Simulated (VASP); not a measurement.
# LaTe in VASP: a series of runs, part 2 of 2

VASP 6.6.1. Earlier steps stand in the parts before.

## Step 4: Single point, PBEsol

File INCAR:

```
SYSTEM = LaTe
  PREC = Accurate
  ENCUT = 500
  EDIFF = 1E-6
  ISMEAR = 1
  SIGMA = 0.05
  LREAL = .False.
  LASPH = .True.
  NELM = 200
  ALGO = Normal
  ISIF = 2
  LWAVE = .False.
  LCHARG = .True.
  GGA = PS
  LELF = .True.
  LVHAR = .True.
  NBANDS = 16
  GGA_COMPAT = .False.
  LMAXMIX = 6
```

File KPOINTS:

```
regular mesh
0
Gamma
  9 9 9
  0 0 0
```

File POSCAR:

```
LaTe
1.0
    3.8704885000      0.0000000000      0.0000000000
    0.0000000000      3.8704885000      0.0000000000
    0.0000000000      0.0000000000      4.0706475151
La Te
1 1
Direct
    0.0000000000      0.0000000000      0.0000000000
    0.5000000000      0.5000000000      0.5000000000
```

Potentials or basis: VASP PAW PBE potentials, release 64 (La, Te).

Command:

```bash
$ cat potpaw_PBE.64/La/POTCAR potpaw_PBE.64/Te/POTCAR > POTCAR
$ mpirun -np 1 vasp_std > vasp.out
```

OUTCAR:

```text
SYSTEM = LaTe
   PREC = Accurate
   ENCUT = 500
   EDIFF = 1E-6
   ISMEAR = 1
   LREAL = .False.
   LASPH = .True.
   NELM = 200
   ISIF = 2
   GGA = PS

 ion  position               nearest neighbor table
   1  0.000  0.000  0.000-   2 3.41   2 3.41   2 3.41   2 3.41   2 3.41   2 3.41   2 3.41   2 3.41

   2  0.500  0.500  0.500-   1 3.41   1 3.41   1 3.41   1 3.41   1 3.41   1 3.41   1 3.41   1 3.41

  LATTYP: Found a simple tetragonal cell.
 ALAT       =     3.8704885000
 C/A-ratio  =     1.0517141480

  Lattice vectors:

 A1 = (   3.8704885000,   0.0000000000,   0.0000000000)
 A2 = (   0.0000000000,   3.8704885000,   0.0000000000)
 A3 = (   0.0000000000,   0.0000000000,   4.0706475151)

Analysis of symmetry for initial positions (statically):
=====================================================================
 Subroutine PRICEL returns:
 Original cell was already a primitive cell.

 Routine SETGRP: Setting up the symmetry group for a
 simple tetragonal supercell.

 Subroutine GETGRP returns: Found 16 space group operations
 (whereof 16 operations were pure point group operations)
 out of a pool of 16 trial point group operations.

The static configuration has the point symmetry D_4h.

Analysis of symmetry for dynamics (positions and initial velocities):
=====================================================================
 Subroutine PRICEL returns:
 Original cell was already a primitive cell.

 Routine SETGRP: Setting up the symmetry group for a
 simple tetragonal supercell.

 Subroutine GETGRP returns: Found 16 space group operations
 (whereof 16 operations were pure point group operations)
 out of a pool of 16 trial point group operations.

The dynamic configuration has the point symmetry D_4h.

 Subroutine INISYM returns: Found 16 space group operations
 (whereof 16 operations are pure point group operations),
 and found     1 'primitive' translations

----------------------------------------------------------------------------------------

[... 106 lines left out ...]
   EFERMI =   0.00;   METHOD = LEGACY
   ISMEAR =     1;   SIGMA  =   0.05  broadening in eV -4-tet -1-fermi 0-gaus
   EFERMI_NEDOS =   21; number of points for ismear=-14 and -15
   IALGO  =     38    algorithm
   IMIX   =      4    mixing-type and parameters
     AMIX     =   0.40;   BMIX     =  1.00
     AMIX_MAG =   1.60;   BMIX_MAG =  1.00
  volume/ion in A,a.u.               =      30.49       205.76
  Fermi-wavevector in a.u.,A,eV,Ry     =   1.069447  2.020963 15.561226  1.143718
  Thomas-Fermi vector in A             =   2.205127
   LORBIT       =      0    0 simple, 1 ext, 2 COOP (PROOUT), +10 PAW based schemes
   GGA     = PS    functional components
   LHFCALC =     F    Hartree Fock is set to
   AEXX    =    0.0000 exact exchange contribution
   IVDW    =     0    specifies the selected vdW correction
   LEPSILON=     F    determine dielectric tensor
   LRPA    =     F    only Hartree local field effects (RPA)
 non-spin polarized calculation
 Methfessel and Paxton  Order N= 1 SIGMA  =   0.05
  energy-cutoff  :      500.00
  volume of cell :       60.98
 maximum number of plane-waves:      1561
   NGX = 15   NGY = 15   NGZ = 15

 number of electron      17.0000001 magnetization

 Free energy of the ion-electron system (eV)
  ---------------------------------------------------
  ext. energy  EPLUGINS =         0.00000000
  ---------------------------------------------------
  free energy    TOTEN  =       -11.84811663 eV

  energy without entropy =      -11.84853146  energy(sigma->0) =      -11.84825491

 E-fermi :   8.9524     XC(G=0): -10.1619

 val. band max:        8.8804122454   @ k =   0.3333   0.1111   0.4444
 cond. band min:       8.9725383230   @ k =   0.4444   0.3333   0.1111
 fundamental gap:      0.0921260776
 Fermi energy:         8.9524322110

 k-point     1 :       0.0000    0.0000    0.0000
  band No.  band energies     occupation
      1     -24.2519      2.00000
      2      -7.8476      2.00000
      3      -7.6981      2.00000
      4      -7.6981      2.00000
      5      -3.2639      2.00000
      6       7.1647      2.00000
[... 433 lines left out ...]
      3      -7.8099      2.00000
      4      -7.6965      2.00000
      5      -2.1546      2.00000
      6       3.9281      2.00000
[... 8 lines left out ...]
     15      10.7457      0.00000
     16      10.7903      0.00000

 [... further k-points ...]
[... 5 lines left out ...]
  --------------------------------------------------------------------------------------
  -------------------------------------------------------------------------------------
  Total       -0.6162170     -0.6162170     -2.0079607      0.0000000      0.0000000      0.0000000
  in kB      -16.1900866    -16.1900866    -52.7558641      0.0000000      0.0000000      0.0000000
  external PRESSURE =     -28.3786791 kB  Pullay stress =       0.0000000 kB

 VOLUME and BASIS-vectors are now :
 -----------------------------------------------------------------------------
  energy-cutoff  :      500.00
  volume of cell :       60.98
      direct lattice vectors                 reciprocal lattice vectors
     3.870488500  0.000000000  0.000000000     0.258365320  0.000000000  0.000000000
     0.000000000  3.870488500  0.000000000     0.000000000  0.258365320  0.000000000
     0.000000000  0.000000000  4.070647515     0.000000000  0.000000000  0.245661162

 POSITION                                       TOTAL-FORCE (eV/Angst)
 -----------------------------------------------------------------------------------
      0.00000      0.00000      0.00000         0.000000      0.000000      0.000000
      1.93524      1.93524      2.03532         0.000000      0.000000      0.000000
 -----------------------------------------------------------------------------------
    total drift:                               -0.000000      0.000000      0.000000

  FREE ENERGIE OF THE ION-ELECTRON SYSTEM (eV)
  ---------------------------------------------------
  free  energy   TOTEN  =       -11.8481166338 eV

  energy  without entropy=      -11.8485314565  energy(sigma->0) =      -11.84825491
```

OSZICAR:

```text
N       E                     dE             d eps       ncg     rms          rms(c)
DAV:   1     0.128964224100E+03    0.12896E+03   -0.56387E+03  2416   0.123E+03
DAV:   2     0.176531416303E+01   -0.12720E+03   -0.11445E+03  3000   0.189E+02
DAV:   3    -0.110377346413E+02   -0.12803E+02   -0.12499E+02  3304   0.906E+01
DAV:   4    -0.118574140938E+02   -0.81968E+00   -0.80065E+00  4280   0.174E+01
DAV:   5    -0.118785610866E+02   -0.21147E-01   -0.21165E-01  3016   0.264E+00    0.375E+00
DAV:   6    -0.118553522627E+02    0.23209E-01   -0.36515E-02  4376   0.192E+00    0.224E+00
DAV:   7    -0.118458704677E+02    0.94818E-02   -0.24355E-02  3400   0.127E+00    0.278E-01
DAV:   8    -0.118469853558E+02   -0.11149E-02   -0.53827E-03  4376   0.545E-01    0.160E-01
DAV:   9    -0.118477821666E+02   -0.79681E-03   -0.22844E-03  3496   0.309E-01    0.646E-02
DAV:  10    -0.118480139415E+02   -0.23177E-03   -0.89690E-04  4584   0.178E-01    0.460E-02
DAV:  11    -0.118481069579E+02   -0.93016E-04   -0.39597E-04  3256   0.122E-01    0.188E-02
DAV:  12    -0.118481164491E+02   -0.94912E-05   -0.89327E-05  4608   0.579E-02    0.112E-02
DAV:  13    -0.118481166338E+02   -0.18477E-06   -0.19158E-06  2224   0.791E-03
   1 F= -.11848117E+02 E0= -.11848255E+02  d E =0.414823E-03
```

stdout:

```text
POSCAR found type information on POSCAR LaTe
 POSCAR found :  2 types and       2 ions
 scaLAPACK will be used
 -----------------------------------------------------------------------------
|                                                                             |
|                                                                             |
|     You enforced a specific xc type in the INCAR file but a different       |
|     I HOPE YOU KNOW WHAT YOU ARE DOING!                                     |
|                                                                             |
 -----------------------------------------------------------------------------

 LDA part: xc-table for (Slater+PW92), standard interpolation
 POSCAR, INCAR and KPOINTS ok, starting setup
 FFT: planning ... GRIDC
 FFT: planning ... GRID_SOFT
 FFT: planning ... GRID
 WAVECAR not read
 entering main loop
```

Run time: 60 s. Hardware: 1 thread of Intel Xeon 8481C, shared host; peak memory 0.23 GiB.

Results:

```yaml
Free_energy: -11.8481 eV
Pressure: -2.8 GPa
Band_gap_on_the_k_mesh: zero (an odd number of electrons rules out a gap without spin polarisation)
```

Stress tensor (GPa, compression positive):
```
-1.62  0.00  0.00
 0.00 -1.62  0.00
 0.00  0.00 -5.28
```

Levels at points of the mesh, in eV from the Fermi level:
```tsv
k point	band 5	band 6	band 7	band 8	band 9	band 10	band 11	band 12	band 13	band 14
(0.00, 0.00, 0.00)	-12.22	-1.79	-1.30	-1.30	-1.30	-1.19	1.45	1.51	1.51	1.67
```

Caveat: the PAW data sets were made with another functional, which shifts forces and pressure a little; spin-orbit coupling is left out, which moves the levels of the heavy elements; an odd number of electrons without spin polarisation forces a metal; a magnetic or distorted state may lie lower.

## Step 5: Summary

| cell | gap on the mesh (eV) | pressure (GPa) |
| --- | --- | --- |
| a = 3.936 Å, 2 atoms | none | -2.9 |
| a = 4.002, b = 4.002, c = 3.808 Å, 2 atoms | none | -2.8 |
| a = 3.870, b = 3.870, c = 4.071 Å, 2 atoms | none | -2.8 |

Alike in all rows: task single point; level PBEsol; potentials or basis VASP PAW PBE potentials, release 64 (La, Te); no spin polarisation; k mesh 9 × 9 × 9; cutoff (eV) 500; smearing methfessel-paxton 0.05 eV.

Caveats: the PAW data sets were made with another functional, which shifts forces and pressure a little; spin-orbit coupling is left out, which moves the levels of the heavy elements; an odd number of electrons without spin polarisation forces a metal; a magnetic or distorted state may lie lower.

Total energies depend on the potentials used, so only differences within one code and one set of settings carry meaning.

The gap in the log of VASP goes by the Fermi energy; the results here count the filled bands.